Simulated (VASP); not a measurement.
# NaSe (Fm-3m) in VASP: single point with r2SCAN

Aim: the single point of NaSe with r2SCAN.

Everything below comes from runs of VASP 6.6.1. Logs are shortened: lines on timing, memory, paths and dates and some standing lists are left out, and cuts for length are marked.

## 1. The cell of the first run

Symmetry: Fm-3m, No. 225, cubic system. Conventional cell: a = 5.987 Å, b = 5.987 Å, c = 5.987 Å, α = 90.00°, β = 90.00°, γ = 90.00°. Within 3.9 Å of Na (site symmetry m-3m) lie 6 Se at 2.99 Å. Se (site symmetry m-3m) has 6 Na at 2.99 Å within 3.9 Å.

## 2. Single point, r2SCAN

File POSCAR:

```
NaSe
1.0
    0.0000000000      2.9932600000      2.9932600000
    2.9932600000      0.0000000000      2.9932600000
    2.9932600000      2.9932600000      0.0000000000
Na Se
1 1
Direct
    0.0000000000      0.0000000000      0.0000000000
    0.5000000000      0.5000000000      0.5000000000
```

File INCAR.step1:

```
SYSTEM = NaSe
PREC = Accurate
ENCUT = 520
ISMEAR = 0
SIGMA = 0.02
LREAL = .False.
LASPH = .True.
NELM = 100
NBANDS = 14
GGA = PE
ALGO = Normal
EDIFF = 1E-4
LWAVE = .True.
LCHARG = .False.
```

File INCAR.step2:

```
SYSTEM = NaSe
PREC = Accurate
ENCUT = 520
EDIFF = 1E-6
ISMEAR = 0
SIGMA = 0.02
LREAL = .False.
LASPH = .True.
NELM = 100
ALGO = Normal
ISIF = 2
LWAVE = .False.
LCHARG = .False.
METAGGA = R2SCAN
LMIXTAU = .True.
NBANDS = 14
ISTART = 1
```

File KPOINTS:

```
regular mesh
0
Gamma
  7 7 7
  0 0 0
```

Potentials or basis: VASP PAW PBE potentials, release 64 (Na_pv, Se).

Command:

```sh
$ cat potpaw_PBE.64/Na_pv/POTCAR potpaw_PBE.64/Se/POTCAR > POTCAR
$ cp INCAR.step1 INCAR
$ mpirun -np 1 vasp_std > vasp.out
$ cp INCAR.step2 INCAR
$ mpirun -np 1 vasp_std > vasp.out
```

OUTCAR:

```text
SYSTEM = NaSe
   PREC = Accurate
   ENCUT = 520
   EDIFF = 1E-6
   ISMEAR = 0
   LREAL = .False.
   LASPH = .True.
   NELM = 100
   ISIF = 2
   METAGGA = R2SCAN
   ISTART = 1

 ion  position               nearest neighbor table
   1  0.000  0.000  0.000-
   2  0.500  0.500  0.500-

  LATTYP: Found a face centered cubic cell.
 ALAT       =     5.9865200000

  Lattice vectors:

 A1 = (   0.0000000000,   2.9932600000,   2.9932600000)
 A2 = (   2.9932600000,   0.0000000000,   2.9932600000)
 A3 = (   2.9932600000,   2.9932600000,   0.0000000000)

Analysis of symmetry for initial positions (statically):
=====================================================================
 Subroutine PRICEL returns:
 Original cell was already a primitive cell.

 Routine SETGRP: Setting up the symmetry group for a
 face centered cubic supercell.

 Subroutine GETGRP returns: Found 48 space group operations
 (whereof 48 operations were pure point group operations)
 out of a pool of 48 trial point group operations.

The static configuration has the point symmetry O_h .

Analysis of symmetry for dynamics (positions and initial velocities):
=====================================================================
 Subroutine PRICEL returns:
 Original cell was already a primitive cell.

 Routine SETGRP: Setting up the symmetry group for a
 face centered cubic supercell.

 Subroutine GETGRP returns: Found 48 space group operations
 (whereof 48 operations were pure point group operations)
 out of a pool of 48 trial point group operations.

The dynamic configuration has the point symmetry O_h .

 Subroutine INISYM returns: Found 48 space group operations
 (whereof 48 operations are pure point group operations),
 and found     1 'primitive' translations

----------------------------------------------------------------------------------------

                                     Primitive cell

  volume of cell :      53.6369

  direct lattice vectors                    reciprocal lattice vectors
     0.000000000  2.993260000  2.993260000    -0.167041954  0.167041954  0.167041954
     2.993260000  0.000000000  2.993260000     0.167041954 -0.167041954  0.167041954
     2.993260000  2.993260000  0.000000000     0.167041954  0.167041954 -0.167041954

  length of vectors
     4.233108888  4.233108888  4.233108888     0.289325152  0.289325152  0.289325152

[... 82 lines left out ...]
   ISYM   =      2    0-nonsym 1-usesym 2-fastsym
   POTIM  = 0.5000    time-step for ionic-motion
   TEBEG  =    0.0;   TEEND  =   0.0 temperature during run
   PSTRESS=    0.0 pullay stress
   NELECT =      13.0000    total number of electrons
   NUPDOWN=      -1.0000    fix difference up-down
   EMIN   =  10.00;   EMAX   =-10.00  energy-range for DOS
   EFERMI =   0.00;   METHOD = LEGACY
   ISMEAR =     0;   SIGMA  =   0.02  broadening in eV -4-tet -1-fermi 0-gaus
   EFERMI_NEDOS =   21; number of points for ismear=-14 and -15
   IALGO  =     38    algorithm
   IMIX   =      4    mixing-type and parameters
     AMIX     =   0.40;   BMIX     =  1.00
     AMIX_MAG =   1.60;   BMIX_MAG =  1.00
  volume/ion in A,a.u.               =      26.82       180.98
  Fermi-wavevector in a.u.,A,eV,Ry     =   1.020708  1.928858 14.175159  1.041845
  Thomas-Fermi vector in A             =   2.154292
   LORBIT       =      0    0 simple, 1 ext, 2 COOP (PROOUT), +10 PAW based schemes
   METAGGA = R2SCAN    functional components
   LHFCALC =     F    Hartree Fock is set to
   AEXX    =    0.0000 exact exchange contribution
   IVDW    =     0    specifies the selected vdW correction
   LEPSILON=     F    determine dielectric tensor
   LRPA    =     F    only Hartree local field effects (RPA)
 non-spin polarized calculation
 Gauss-broadening in eV      SIGMA  =   0.02
  energy-cutoff  :      520.00
  volume of cell :       53.64
 maximum number of plane-waves:      1464
   NGX = 15   NGY = 15   NGZ = 15

 number of electron      13.0000003 magnetization

 Free energy of the ion-electron system (eV)
  ---------------------------------------------------
  ext. energy  EPLUGINS =         0.00000000
  ---------------------------------------------------
  free energy    TOTEN  =       -18.89831006 eV

  energy without entropy =      -18.89715113  energy(sigma->0) =      -18.89773059

 E-fermi :  -0.2959     XC(G=0):  -8.4855

 val. band max:       -0.3251729306   @ k =   0.4286   0.2857   0.1429
 cond. band min:      -0.2932040359   @ k =  -0.4286   0.1429   0.0000
 fundamental gap:      0.0319688947
 Fermi energy:        -0.2958732694

 k-point     1 :       0.0000    0.0000    0.0000
  band No.  band energies     occupation
      1     -23.3192      2.00000
      2     -23.3188      2.00000
      3     -23.3188      2.00000
      4     -12.0797      2.00000
      5       0.1663      0.00000
      6       0.1663      0.00000
      7       0.1663      0.00000
      8       4.4063      0.00000
      9       9.0823      0.00000
     10       9.0823      0.00000
     11       9.0823      0.00000
     12      11.3911      0.00000
     13      11.3911      0.00000
     14      12.1802      0.00000
[... 309 lines left out ...]
      1     -23.3266      2.00000
      2     -23.3265      2.00000
      3     -23.3227      2.00000
      4     -11.5060      2.00000
      5      -1.7080      2.00000
      6      -1.6120      2.00000
      7      -0.7772      2.00000
      8       7.0833      0.00000
      9       8.1398      0.00000
     10       9.0697      0.00000
     11       9.9558      0.00000
     12      13.0408      0.00000
     13      13.6987      0.00000
     14      16.0052      0.00000

------------------------ aborting loop because EDIFF is reached ----------------------------------------

  FORCE on cell =-STRESS in cart. coord.  units (eV):
  Direction    XX          YY          ZZ          XY          YZ          ZX
  --------------------------------------------------------------------------------------
  -------------------------------------------------------------------------------------
  Total       -0.4873258     -0.4873258     -0.4873258     -0.0000000     -0.0000000     -0.0000000
  in kB      -14.5568257    -14.5568257    -14.5568257     -0.0000000     -0.0000000     -0.0000000
  external PRESSURE =     -14.5568257 kB  Pullay stress =       0.0000000 kB

 VOLUME and BASIS-vectors are now :
 -----------------------------------------------------------------------------
  energy-cutoff  :      520.00
  volume of cell :       53.64
      direct lattice vectors                 reciprocal lattice vectors
     0.000000000  2.993260000  2.993260000    -0.167041954  0.167041954  0.167041954
     2.993260000  0.000000000  2.993260000     0.167041954 -0.167041954  0.167041954
     2.993260000  2.993260000  0.000000000     0.167041954  0.167041954 -0.167041954

 POSITION                                       TOTAL-FORCE (eV/Angst)
 -----------------------------------------------------------------------------------
      0.00000      0.00000      0.00000        -0.000000      0.000000     -0.000000
      2.99326      2.99326      2.99326         0.000000     -0.000000      0.000000
 -----------------------------------------------------------------------------------
    total drift:                                0.000000     -0.000000     -0.000000

  FREE ENERGIE OF THE ION-ELECTRON SYSTEM (eV)
  ---------------------------------------------------
  free  energy   TOTEN  =       -18.8983100620 eV

  energy  without entropy=      -18.8971511271  energy(sigma->0) =      -18.89773059
```

OUTCAR.step1:

```text
SYSTEM = NaSe
   PREC = Accurate
   ENCUT = 520
   ISMEAR = 0
   LREAL = .False.
   LASPH = .True.
[... 554 lines left out ...]
      0.00000      0.00000      0.00000         0.000000     -0.000000     -0.000000
      2.99326      2.99326      2.99326        -0.000000      0.000000      0.000000
 -----------------------------------------------------------------------------------
    total drift:                                0.000000     -0.000000     -0.000000

  FREE ENERGIE OF THE ION-ELECTRON SYSTEM (eV)
  ---------------------------------------------------
  free  energy   TOTEN  =        -5.6187443457 eV

  energy  without entropy=       -5.6175339324  energy(sigma->0) =       -5.61813914
```

Wall time 59 s (1 thread of Intel Xeon (Emerald Rapids), shared host); peak memory 0.19 GiB.

What came out:

```
Free energy            : -18.8983 eV
Pressure               : -1.5 GPa
Band gap on the k mesh : zero (an odd number of electrons rules out a gap without spin polarisation)
```

Levels at points of the mesh, in eV from the Fermi level:
| k point | band 5 | band 6 | band 7 | band 8 | band 9 | band 10 |
| --- | --- | --- | --- | --- | --- | --- |
| (0.00, 0.00, 0.00) | 0.46 | 0.46 | 0.46 | 4.70 | 9.38 | 9.38 |

Caveat: the PAW data sets were made with another functional, which shifts forces and pressure a little; an odd number of electrons without spin polarisation forces a metal; a magnetic or distorted state may lie lower.

The gap in the log of VASP goes by the Fermi energy; the results here count the filled bands.